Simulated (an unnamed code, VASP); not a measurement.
**Mg (hcp) in two plane-wave programs**

Wanted: the spread between two codes on one cell, functional and k mesh. The cell is taken from a series of runs on this material, whose earlier steps may have relaxed, scaled, displaced or heated it; both programs get it as it stands.

Main program and level: unnamed code; plane waves, with VASP 6.6.1 beside it; r2SCAN0.

### Step 1. Starting point

Symmetry: P6_3/mmc, No. 194, hexagonal system. Conventional cell: a = 3.179 Å, b = 3.179 Å, c = 5.164 Å, α = 90.00°, β = 90.00°, γ = 120.00°. Nearest to Mg lie 12 Mg at 3.17 to 3.18 Å.

### Step 2. VASP: single point, r2SCAN0

A single point takes one fixed geometry, so differences don't come from the geometry; what else differs is listed under the comparison.

Lines of VASP's logs that name or quote its potential files are left out.

The run reads the wave functions of an earlier VASP run, which isn't shown here.

The input, INCAR:

```
SYSTEM = Mg
PREC = Accurate
ENCUT = 400
EDIFF = 1E-06
NELM = 100
ISMEAR = -1
SIGMA = 0.05
LREAL = .FALSE.
ALGO = Normal
LHFCALC = .TRUE.
AEXX = 0.25
METAGGA = R2SCAN
LASPH = .TRUE.
NBANDS = 8
PRECFOCK = Fast
LORBIT = 11
LWAVE = .FALSE.
LCHARG = .FALSE.
KPAR = 8
ISIF = 2
```

The input, POSCAR:

```
Mg
1.0
    3.1792161383      0.0000000000      0.0000000000
   -1.5896080691      2.7532819399      0.0000000000
    0.0000000000      0.0000000000      5.1636996085
Mg
2
Direct
    0.3333333333      0.6666666667      0.2500000000
    0.6666666667      0.3333333333      0.7500000000
```

The input, KPOINTS:

```
Automatic mesh
0
Gamma
8 8 5
0 0 0
```

Potentials, in the order of the species: Mg (PBE family, release 64).

Started as:

```sh
> mpirun -np 8 vasp_std
```

Numbers of over 12 decimals in the logs are rounded to 6 here.

The log of the run:

```text
[banner, memory and clock lines left out]
running    8 mpi-ranks, on    1 nodes
 distrk:  each k-point on    1 cores,    8 groups
 distr:  one band on    1 cores,    1 groups

 POSCAR found type information on POSCAR Mg
 POSCAR found :  1 types and       2 ions
|                                                                             |
|           W    W    AA    RRRRR   N    N  II  N    N   GGGG   !!!           |
|           W    W   A  A   R    R  NN   N  II  NN   N  G    G  !!!           |
|           W    W  A    A  R    R  N N  N  II  N N  N  G       !!!           |
|           W WW W  AAAAAA  RRRRR   N  N N  II  N  N N  G  GGG   !            |
|           WW  WW  A    A  R   R   N   NN  II  N   NN  G    G                |
|           W    W  A    A  R    R  N    N  II  N    N   GGGG   !!!           |
|                                                                             |
|     For optimal performance we recommend to set                             |
|       NCORE = 2 up to number-of-cores-per-socket                            |
|     NCORE specifies how many cores store one orbital (NPAR=cpu/NCORE).      |
|     This setting can greatly improve the performance of VASP for DFT.       |
|     The default, NCORE=1 might be grossly inefficient on modern             |
|     multi-core architectures or massively parallel machines. Do your        |
|     Unfortunately you need to use the default for GW and RPA                |
|     calculations (for HF NCORE is supported but not extensively tested      |
|     yet).                                                                   |
|                                                                             |

|                                                                             |
|               ----> ADVICE to this user running VASP <----                  |
|                                                                             |
|     You enforced a specific xc type in the INCAR file but a different       |
|     [... a line on the potential file left out ...]
|     I HOPE YOU KNOW WHAT YOU ARE DOING!                                     |
|                                                                             |

 LDA part: xc-table for (None), standard interpolation
 found WAVECAR, reading the header
 POSCAR, INCAR and KPOINTS ok, starting setup
 FFT: planning ... GRIDC
 FFT: planning ... GRID_SOFT
 FFT: planning ... GRID
 reading WAVECAR
 the WAVECAR file was read successfully
 initial charge from wavefunction
 entering main loop
       N       E                     dE             d eps       ncg     rms          rms(c)
DAV:   1    -0.708360114100E+01   -0.70836E+01   -0.49999E-01   480   0.348E+00    0.195E-01
DAV:   2    -0.708985120021E+01   -0.62501E-02   -0.11309E-02   600   0.552E-01    0.135E-01
DAV:   3    -0.709259125401E+01   -0.27401E-02   -0.71129E-04   664   0.895E-02    0.855E-02
DAV:   4    -0.709276322539E+01   -0.17197E-03   -0.14721E-04   544   0.382E-02    0.532E-02
DAV:   5    -0.709269277967E+01    0.70446E-04   -0.42307E-05   544   0.225E-02    0.328E-02
DAV:   6    -0.709266393733E+01    0.28842E-04   -0.14865E-05   576   0.137E-02    0.202E-02
DAV:   7    -0.709265270413E+01    0.11233E-04   -0.49718E-06   520   0.816E-03    0.125E-02
DAV:   8    -0.709264836110E+01    0.43430E-05   -0.15249E-06   272   0.471E-03    0.774E-03
DAV:   9    -0.709264671183E+01    0.16493E-05   -0.54353E-07   272   0.333E-03    0.480E-03
DAV:  10    -0.709264612343E+01    0.58841E-06   -0.18630E-07   240   0.212E-03
   1 F= -.70926461E+01 E0= -.70920438E+01  d E =-.120470E-02
```

Parts of OUTCAR (step 2):

```text
ion  position               nearest neighbor table
   1  0.333  0.667  0.250-   2 3.17   2 3.17   2 3.17   2 3.17   2 3.17   2 3.17
   2  0.667  0.333  0.750-   1 3.17   1 3.17   1 3.17   1 3.17   1 3.17   1 3.17

  LATTYP: Found a hexagonal cell.
 ALAT       =     3.1792161383
 C/A-ratio  =     1.6242052707

 Subroutine GETGRP returns: Found 24 space group operations
 (whereof 12 operations were pure point group operations)

The static configuration has the point symmetry D_3d.
 The point group associated with its full space group is D_6h.

 Found     30 irreducible k-points:

   k-points           NKPTS =     30   k-points in BZ     NKDIM =    320   number of bands    NBANDS=      8

   dimension x,y,z NGX =    24 NGY =   24 NGZ =   36
   dimension x,y,z NGXF=    48 NGYF=   48 NGZF=   72

   ENCUT  =  400.0 eV  29.40 Ry    5.42 a.u.   5.18  5.18  8.42*2*pi/ulx,y,z

   NELECT =       4.0000    total number of electrons

 k-points in reciprocal lattice and weights: Automatic mesh
   0.00000000  0.00000000  0.00000000       0.003
   0.12500000  0.00000000  0.00000000       0.019
   0.25000000  0.00000000  0.00000000       0.019
   0.37500000  0.00000000  0.00000000       0.019
   0.50000000  0.00000000  0.00000000       0.009
   0.12500000  0.12500000  0.00000000       0.019
   0.25000000  0.12500000  0.00000000       0.038
   0.37500000  0.12500000  0.00000000       0.038
   0.25000000  0.25000000  0.00000000       0.019
[...]
0.25000000  0.25000000  0.40000000       0.038
   0.37500000  0.25000000  0.40000000       0.038

  exchange ACFDT corr.  =         0.00000000  see jH, gK, PRB 81, 115126

 average (electrostatic) potential at core
       1 -36.7053       2 -36.7053

 E-fermi :   2.6500

 k-point     1 :       0.0000    0.0000    0.0000
  band No.  band energies     occupation
      1      -6.0794      2.00000
      2       0.2502      2.00000
      3       1.0746      2.00000
      4      15.3382      0.00000
      5      15.3382      0.00000
      6      15.5116      0.00000
      7      15.5116      0.00000
      8      16.2421      0.00000

 k-point     2 :       0.1250    0.0000    0.0000
  band No.  band energies     occupation
      1      -5.7125      2.00000
      2       0.6059      2.00000
      3       1.4352      2.00000
      4      11.5066      0.00000
      5      13.4892      0.00000
      6      14.2678      0.00000
      7      16.5578      0.00000
      8      17.0671      0.00000

 k-point     3 :       0.2500    0.0000    0.0000
  band No.  band energies     occupation
      1      -4.6139      2.00000
      2       1.7230      2.00000
      3       2.5451      1.78127
      4       7.5447      0.00000
      5      12.0911      0.00000
      6      12.1451      0.00000
      7      12.6688      0.00000
      8      14.7666      0.00000

  Total       -0.1718436     -0.1718436      0.1144037     -0.0000000      0.0000000      0.0000000
  in kB       -6.0913323     -6.0913323      4.0552633     -0.0000000      0.0000000      0.0000000
  external PRESSURE =      -2.7091338 kB  Pullay stress =       0.0000000 kB

  energy-cutoff  :      400.00
  volume of cell :       45.20
      direct lattice vectors                 reciprocal lattice vectors
     3.179216138  0.000000000  0.000000000     0.314542943  0.181601453  0.000000000
    -1.589608069  2.753281940  0.000000000     0.000000000  0.363202905  0.000000000
     0.000000000  0.000000000  5.163699608     0.000000000  0.000000000  0.193659600

 POSITION                                       TOTAL-FORCE (eV/Angst)
 -----------------------------------------------------------------------------------
     -0.00000      1.83552      1.29092         0.000000      0.000000      0.000000
      1.58961      0.91776      3.87277        -0.000000      0.000000      0.000000
 -----------------------------------------------------------------------------------
    total drift:                               -0.000000     -0.000000      0.000000

  FREE ENERGIE OF THE ION-ELECTRON SYSTEM (eV)
  ---------------------------------------------------
  free  energy   TOTEN  =        -7.0926461234 eV

  energy  without entropy=       -7.0914414261  energy(sigma->0) =       -7.09204377

 total charge
# of ion       s       p       d       tot
------------------------------------------
    1        0.201   0.134   0.011   0.346
    2        0.201   0.134   0.011   0.346
--------------------------------------------------
tot          0.402   0.269   0.022   0.693

[... 3 further parts left out ...]
```

The k-mesh is coarse for a metal.

The run ends at a pressure of -0.27 GPa.

[end of part 1 of 2]

[Lines on the potential files, build, host, timing and source positions are cut from VASP's logs without a mark.]

[Logs are printed without paths, hosts, clocks, repeated set-up lines and the standing remarks that a program may print on its own settings, such as how far it seeks lower states.]

[Hosts, paths, dates, database ids (printed as entryN), source tags and the programs' standing remarks are cut or masked in the printed files.]

[VASP runs that did not converge can be left out without a line of their own.]
